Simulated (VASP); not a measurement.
# Cs7Ga8S24 (a cell with a defect) in VASP: single point with PBEsol

Aim: the single point of Cs7Ga8S24 (a cell with a defect) with PBEsol.

All numbers are computed with VASP 6.6.1; they aren't measurements. Logs are shortened: lines on timing, memory, paths and dates and some standing lists are left out, and cuts for length are marked.

## Step 1: The cell of the first run

The cell holds a defect, 39 atoms: a = 7.546 Å, b = 12.364 Å, c = 12.848 Å, α = 90.00°, β = 108.02°, γ = 90.00°.

## Step 2: Single point, PBEsol

INCAR reads:

```
PREC = Accurate
ENCUT = 520
EDIFF = 1E-6
ISMEAR = 0
SIGMA = 0.01
LREAL = Auto
LASPH = T
NELM = 100
ALGO = Normal
ISIF = 2
LWAVE = F
LCHARG = F
GGA = PS
NELECT = 312.0
NBANDS = 180
```

KPOINTS reads:

```
regular mesh
0
Gamma
  1 1 1
```

POSCAR reads:

```
Cs7Ga8S24
1.0
    7.5457137100      0.0000000000     -0.0351462000
    0.0000000000     12.3638555000      0.0000000000
   -3.9170295900      0.0000000000     12.2358478100
Cs Ga S
7 8 24
Direct
    0.2330236684      0.9059662353      0.1034576282
    0.2846953715      0.5508015109      0.4430974954
    0.7594461389      0.4008811560      0.1506398413
    0.7554785681      0.0735966115      0.3337525199
    0.2325314296      0.8988671728      0.5879331403
    0.2161745242      0.5603907693      0.9187472940
    0.7164459907      0.0697498753      0.8069264353
    0.8146297606      0.7697361801      0.1652341656
    0.1696542841      0.2577665579      0.0802879641
    0.7831460063      0.7279856306      0.4164633534
    0.2267452279      0.2262641696      0.3391365593
    0.8234754075      0.7707323950      0.6689061646
    0.1938368186      0.2766212381      0.5873677752
    0.7763470062      0.7253571463      0.9143414968
    0.2138006072      0.2220376143      0.8352506220
    0.0240830854      0.3103514569      0.4118742156
    0.0490761516      0.1468963558      0.1837650142
    0.5338398065      0.6965357940      0.1594672606
    0.6175269779      0.6003817130      0.2996691741
    0.2359370171      0.4207065560      0.1705272242
    0.7466582140      0.9282334155      0.0683168469
    0.5667046330      0.8517255367      0.4418254630
    0.4566213495      0.1885339795      0.0921052660
    0.9845243644      0.8062786007      0.3377532076
    0.9490134919      0.6536072271      0.0752423737
    0.4348957260      0.3452489717      0.2997048989
    0.4115208706      0.1146183097      0.4675677210
   -0.0046175634      0.2864090225      0.9081538054
    0.0883503669      0.1407569087      0.6720907467
    0.5404736364      0.7036342534      0.6651010984
    0.6247376796      0.5965022881      0.7963005149
    0.2302257656      0.4302306502      0.6899565733
    0.7601115268      0.9303934467      0.5714413792
    0.5572881283      0.8440517556      0.9409528532
    0.4898128414      0.2388767276      0.5834099348
    0.9808806166      0.8122404681      0.8425840066
    0.9563200547      0.6575182765      0.5758496956
    0.4226721349      0.3528109813      0.8221914046
    0.3826689832      0.0934098502      0.9508689767
```

Potentials or basis: VASP PAW PBE potentials, release 64 (Cs_sv, Ga_d, S).

Launch:

```bash
> cat potpaw_PBE.64/Cs_sv/POTCAR potpaw_PBE.64/Ga_d/POTCAR potpaw_PBE.64/S/POTCAR > POTCAR
> mpirun -np 1 vasp_gam > vasp.out
```

OUTCAR:

```text
PREC = Accurate
   ENCUT = 520
   EDIFF = 1E-6
   ISMEAR = 0
   LREAL = Auto
   LASPH = T
   NELM = 100
   ISIF = 2
   GGA = PS
   NELECT = 312.0

 ion  position               nearest neighbor table
   1  0.233  0.906  0.103-
   2  0.285  0.551  0.443-
   3  0.759  0.401  0.151-
   4  0.755  0.074  0.334-
   5  0.233  0.899  0.588-
   6  0.216  0.560  0.919-
   7  0.716  0.070  0.807-
   8  0.815  0.770  0.165-  24 2.24  25 2.27  18 2.28  21 2.29
   9  0.170  0.258  0.080-  28 2.22  17 2.29  23 2.29  20 2.30
  10  0.783  0.728  0.416-  37 2.24  19 2.27  24 2.28  22 2.33
  11  0.227  0.226  0.339-  17 2.26  27 2.27  16 2.28  26 2.32
  12  0.823  0.771  0.669-  36 2.24  37 2.27  30 2.28  33 2.31
  13  0.194  0.277  0.587-  16 2.26  29 2.28  32 2.28  35 2.30
  14  0.776  0.725  0.914-  31 2.25  25 2.26  36 2.29  34 2.31
  15  0.214  0.222  0.835-  29 2.25  28 2.28  39 2.28  38 2.30
  16  0.024  0.310  0.412-  13 2.26  11 2.28
  17  0.049  0.147  0.184-  11 2.26   9 2.29
  18  0.534  0.697  0.159-  19 2.09   8 2.28
  19  0.618  0.600  0.300-  18 2.09  10 2.27
  20  0.236  0.421  0.171-  26 2.08   9 2.30
  21  0.747  0.928  0.068-  34 2.09   8 2.29
[... 16 lines left out ...]
  38  0.423  0.353  0.822-  32 2.09  15 2.30
  39  0.383  0.093  0.951-  23 2.09  15 2.28

  LATTYP: Found a simple monoclinic cell.
 ALAT       =     7.5457955610
 B/A-ratio  =     1.6385092069
 C/A-ratio  =     1.6868841893
 COS(beta)  =    -0.2806072809

  Lattice vectors:

 A1 = (   7.5457137100,   0.0000000000,  -0.0351462000)
 A2 = (   0.0000000000, -12.3638555000,   0.0000000000)
 A3 = (  -3.6286841200,   0.0000000000, -12.2007016100)

Analysis of symmetry for initial positions (statically):
=====================================================================
 Subroutine PRICEL returns:
 Original cell was already a primitive cell.

 Routine SETGRP: Setting up the symmetry group for a
 simple monoclinic supercell.

 Subroutine GETGRP returns: Found  1 space group operations
 (whereof  1 operations were pure point group operations)
 out of a pool of  4 trial point group operations.

The static configuration has the point symmetry C_1 .

Analysis of symmetry for dynamics (positions and initial velocities):
=====================================================================
 Subroutine PRICEL returns:
 Original cell was already a primitive cell.

 Routine SETGRP: Setting up the symmetry group for a
 simple monoclinic supercell.

 Subroutine GETGRP returns: Found  1 space group operations
 (whereof  1 operations were pure point group operations)
 out of a pool of  4 trial point group operations.

The dynamic configuration has the point symmetry C_1 .

 Subroutine INISYM returns: Found  1 space group operations
 (whereof  1 operations are pure point group operations),
 and found     1 'primitive' translations

----------------------------------------------------------------------------------------

                                     Primitive cell

  volume of cell :    1139.8305

  direct lattice vectors                    reciprocal lattice vectors
     7.545713710  0.000000000 -0.035146200     0.132723470  0.000000000  0.042488413
     0.000000000 12.363855500  0.000000000     0.000000000  0.080880919  0.000000000
    -3.917029590  0.000000000 12.235847810     0.000381234  0.000000000  0.081849114

  length of vectors
     7.545795561 12.363855500 12.847532543     0.139358476  0.080880919  0.081850002

  position of ions in fractional coordinates (direct lattice)
     0.233023668  0.905966235  0.103457628
     0.284695371  0.550801511  0.443097495
     0.759446139  0.400881156  0.150639841
     0.755478568  0.073596612  0.333752520
     0.232531430  0.898867173  0.587933140
     0.216174524  0.560390769  0.918747294
[... 31 lines left out ...]
     0.422672135  0.352810981  0.822191405
     0.382668983  0.093409850  0.950868977

  ion indices of the primitive-cell ions
   primitive index   ion index
                 1           1
                 2           2
                 3           3
                 4           4
                 5           5
                 6           6
[... 31 lines left out ...]
                38          38
                39          39

----------------------------------------------------------------------------------------

 KPOINTS: regular mesh

Automatic generation of k-mesh.
 Grid dimensions read from file:
 generate k-points for:    1    1    1

 Generating k-lattice:

  Cartesian coordinates                     Fractional coordinates (reciprocal lattice)
     0.132723470  0.000000000  0.042488413     1.000000000  0.000000000  0.000000000
     0.000000000  0.080880919  0.000000000     0.000000000  1.000000000  0.000000000
     0.000381234  0.000000000  0.081849114     0.000000000  0.000000000  1.000000000

  Length of vectors
     0.139358476  0.080880919  0.081850002

  Shift w.r.t. Gamma in fractional coordinates (k-lattice)
     0.000000000  0.000000000  0.000000000

 Subroutine IBZKPT returns following result:
 ===========================================

 Found      1 irreducible k-points:

 Following reciprocal coordinates:
            Coordinates               Weight
  0.000000  0.000000  0.000000      1.000000
   k-points           NKPTS =      1   k-points in BZ     NKDIM =      1   number of bands    NBANDS=    180
   number of dos      NEDOS =    301   number of ions     NIONS =     39
   total plane-waves  NPLWV = 516096
   dimension x,y,z NGX =    56 NGY =   96 NGZ =   96
   dimension x,y,z NGXF=   112 NGYF=  192 NGZF=  192
   ions per type =               7   8  24
   NGX,Y,Z   is equivalent  to a cutoff of  12.34, 12.91, 12.42 a.u.
   NGXF,Y,Z  is equivalent  to a cutoff of  24.68, 25.82, 24.84 a.u.
 SYSTEM =  unknown system
   PREC   = accura    normal or accurate (medium, high low for compatibility)
   ISTART =      0    job   : 0-new  1-cont  2-samecut
   ICHARG =      2    charge: 1-file 2-atom 10-const
   ISPIN  =      1    spin polarized calculation?
   LNONCOLLINEAR =      F non collinear calculations
   LSORBIT =      F    spin-orbit coupling
   LASPH  =      T    aspherical Exc in radial PAW
   ENCUT  =  520.0 eV  38.22 Ry    6.18 a.u.  14.03 22.99 23.89*2*pi/ulx,y,z
   NELM   =    100;   NELMIN=  2; NELMDL= -5     # of ELM steps
   EDIFF  = 0.1E-05   stopping-criterion for ELM
   LREAL  =      T    real-space projection
   EDIFFG = 0.1E-04   stopping-criterion for IOM
   NSW    =      0    number of steps for IOM
   IBRION =     -1    ionic relax: 0-MD 1-quasi-New 2-CG
   NFREE  =      0    steps in history (QN), initial steepest desc. (CG)
   ISIF   =      2    stress and relaxation
   ISYM   =      2    0-nonsym 1-usesym 2-fastsym
   POTIM  = 0.5000    time-step for ionic-motion
   TEBEG  =    0.0;   TEEND  =   0.0 temperature during run
   PSTRESS=    0.0 pullay stress
   NELECT =     312.0000    total number of electrons
   NUPDOWN=      -1.0000    fix difference up-down
   EMIN   =  10.00;   EMAX   =-10.00  energy-range for DOS
   EFERMI =   0.00;   METHOD = LEGACY
   ISMEAR =     0;   SIGMA  =   0.01  broadening in eV -4-tet -1-fermi 0-gaus
   EFERMI_NEDOS =   21; number of points for ismear=-14 and -15
   IALGO  =     38    algorithm
   IMIX   =      4    mixing-type and parameters
     AMIX     =   0.40;   BMIX     =  1.00
     AMIX_MAG =   1.60;   BMIX_MAG =  1.00
  volume/ion in A,a.u.               =      29.23       197.23
  Fermi-wavevector in a.u.,A,eV,Ry     =   1.062950  2.008685 15.372723  1.129863
  Thomas-Fermi vector in A             =   2.198418
   LORBIT       =      0    0 simple, 1 ext, 2 COOP (PROOUT), +10 PAW based schemes
   GGA     = PS    functional components
   LHFCALC =     F    Hartree Fock is set to
   AEXX    =    0.0000 exact exchange contribution
   IVDW    =     0    specifies the selected vdW correction
   LEPSILON=     F    determine dielectric tensor
   LRPA    =     F    only Hartree local field effects (RPA)
 non-spin polarized calculation
 Gauss-broadening in eV      SIGMA  =   0.01
  energy-cutoff  :      520.00
  volume of cell :     1139.83
 maximum number of plane-waves:     15314
   NGX = 29   NGY = 45   NGZ = 47

 number of electron     312.0000003 magnetization

 Free energy of the ion-electron system (eV)
  ---------------------------------------------------
  ext. energy  EPLUGINS =         0.00000000
  ---------------------------------------------------
  free energy    TOTEN  =      -166.23602491 eV

  energy without entropy =     -166.23602491  energy(sigma->0) =     -166.23602491

 E-fermi :   1.8821     XC(G=0):  -8.4090

 val. band max:        1.7699434292   @ k =   0.0000   0.0000   0.0000
 cond. band min:       4.3203246903   @ k =   0.0000   0.0000   0.0000
 fundamental gap:      2.5503812611
 Fermi energy:         1.8820974926

 k-point     1 :       0.0000    0.0000    0.0000
  band No.  band energies     occupation
      1     -19.1443      2.00000
      2     -19.1261      2.00000
      3     -19.1142      2.00000
      4     -19.0761      2.00000
      5     -19.0083      2.00000
      6     -19.0005      2.00000
[... 160 lines left out ...]
    167       5.1851      0.00000
    168       5.3213      0.00000
 [bands above 168 left out]

------------------------ aborting loop because EDIFF is reached ----------------------------------------

  FORCE on cell =-STRESS in cart. coord.  units (eV):
  Direction    XX          YY          ZZ          XY          YZ          ZX
  --------------------------------------------------------------------------------------
  -------------------------------------------------------------------------------------
  Total       15.1602604      8.3182610     14.3092467     -0.4202349      0.3657607      3.1112229
  in kB       21.3096827     11.6923785     20.1134742     -0.5906938      0.5141234      4.3732212
  external PRESSURE =      17.7051785 kB  Pullay stress =       0.0000000 kB

 VOLUME and BASIS-vectors are now :
 -----------------------------------------------------------------------------
  energy-cutoff  :      520.00
  volume of cell :     1139.83
      direct lattice vectors                 reciprocal lattice vectors
     7.545713710  0.000000000 -0.035146200     0.132723470  0.000000000  0.042488413
     0.000000000 12.363855500  0.000000000     0.000000000  0.080880919  0.000000000
    -3.917029590  0.000000000 12.235847810     0.000381234  0.000000000  0.081849114

 POSITION                                       TOTAL-FORCE (eV/Angst)
 -----------------------------------------------------------------------------------
      1.35308     11.20124      1.25770         0.001733     -0.003546      0.007812
      0.41260      6.81003      5.41167         0.000721     -0.002117     -0.002294
      5.14050      4.95644      1.81651        -0.000756      0.002632     -0.006531
      4.39331      0.90994      4.05719         0.000488      0.000487     -0.001845
     -0.54834     11.11346      7.18569         0.000075     -0.009758      0.004382
     -1.96757      6.92859     11.23405        -0.002434      0.005469      0.000881
[... 31 lines left out ...]
     -0.03119      4.36210     10.04535        -0.042153      0.026939     -0.062407
     -0.83707      1.15491     11.62124         0.000038      0.056098      0.053832
 -----------------------------------------------------------------------------------
    total drift:                               -0.004117      0.002062      0.005114

  FREE ENERGIE OF THE ION-ELECTRON SYSTEM (eV)
  ---------------------------------------------------
  free  energy   TOTEN  =      -166.2360249116 eV

  energy  without entropy=     -166.2360249116  energy(sigma->0) =     -166.23602491
```

It took 8.7 min on 1 thread of AMD EPYC 7R43 (Zen 3), shared host; peak memory 0.94 GiB.

What came out:

```yaml
Free_energy: -166.2360 eV
Largest_force: 0.090 eV/Å
```

Forces in eV/Å, atoms in the order of the input:
```
Cs   0.002 -0.004  0.008
Cs   0.001 -0.002 -0.002
Cs  -0.001  0.003 -0.007
Cs   0.000  0.000 -0.002
Cs   0.000 -0.010  0.004
Cs  -0.002  0.005  0.001
Cs   0.001 -0.006  0.003
Ga   0.002 -0.002  0.013
Ga   0.000 -0.005  0.001
Ga   0.008 -0.009 -0.006
Ga  -0.004 -0.003  0.001
Ga  -0.005 -0.005  0.001
Ga   0.000 -0.001 -0.003
Ga   0.000 -0.016 -0.006
Ga  -0.003 -0.006  0.000
S    0.016 -0.007  0.017
S    0.021  0.019  0.001
S    0.010 -0.044  0.068
S   -0.002  0.056 -0.051
S    0.044 -0.048  0.062
S   -0.037 -0.049 -0.057
S    0.048  0.035  0.065
S   -0.021 -0.038 -0.072
S   -0.012 -0.016 -0.015
S   -0.018  0.013 -0.008
S   -0.048  0.036 -0.065
S    0.001  0.076  0.039
S    0.020 -0.008  0.009
S    0.006  0.026  0.011
S    0.025 -0.038  0.068
S    0.003  0.069 -0.047
S    0.038 -0.049  0.050
S   -0.043 -0.054 -0.056
S    0.048  0.039  0.060
S   -0.021 -0.056 -0.061
S   -0.010 -0.011 -0.016
S   -0.022  0.025  0.000
S   -0.042  0.027 -0.062
S    0.000  0.056  0.054
```

Caveat: the k points lie up to 0.87 Å⁻¹ apart; the cell carries a net charge on a neutralising background, which shifts energy and pressure; the cell is charged against a uniform background, so pressure and absolute levels hang on convention; the PAW data sets were made with another functional, which shifts forces and pressure a little; spin-orbit coupling is left out, which moves the levels of the heavy elements.
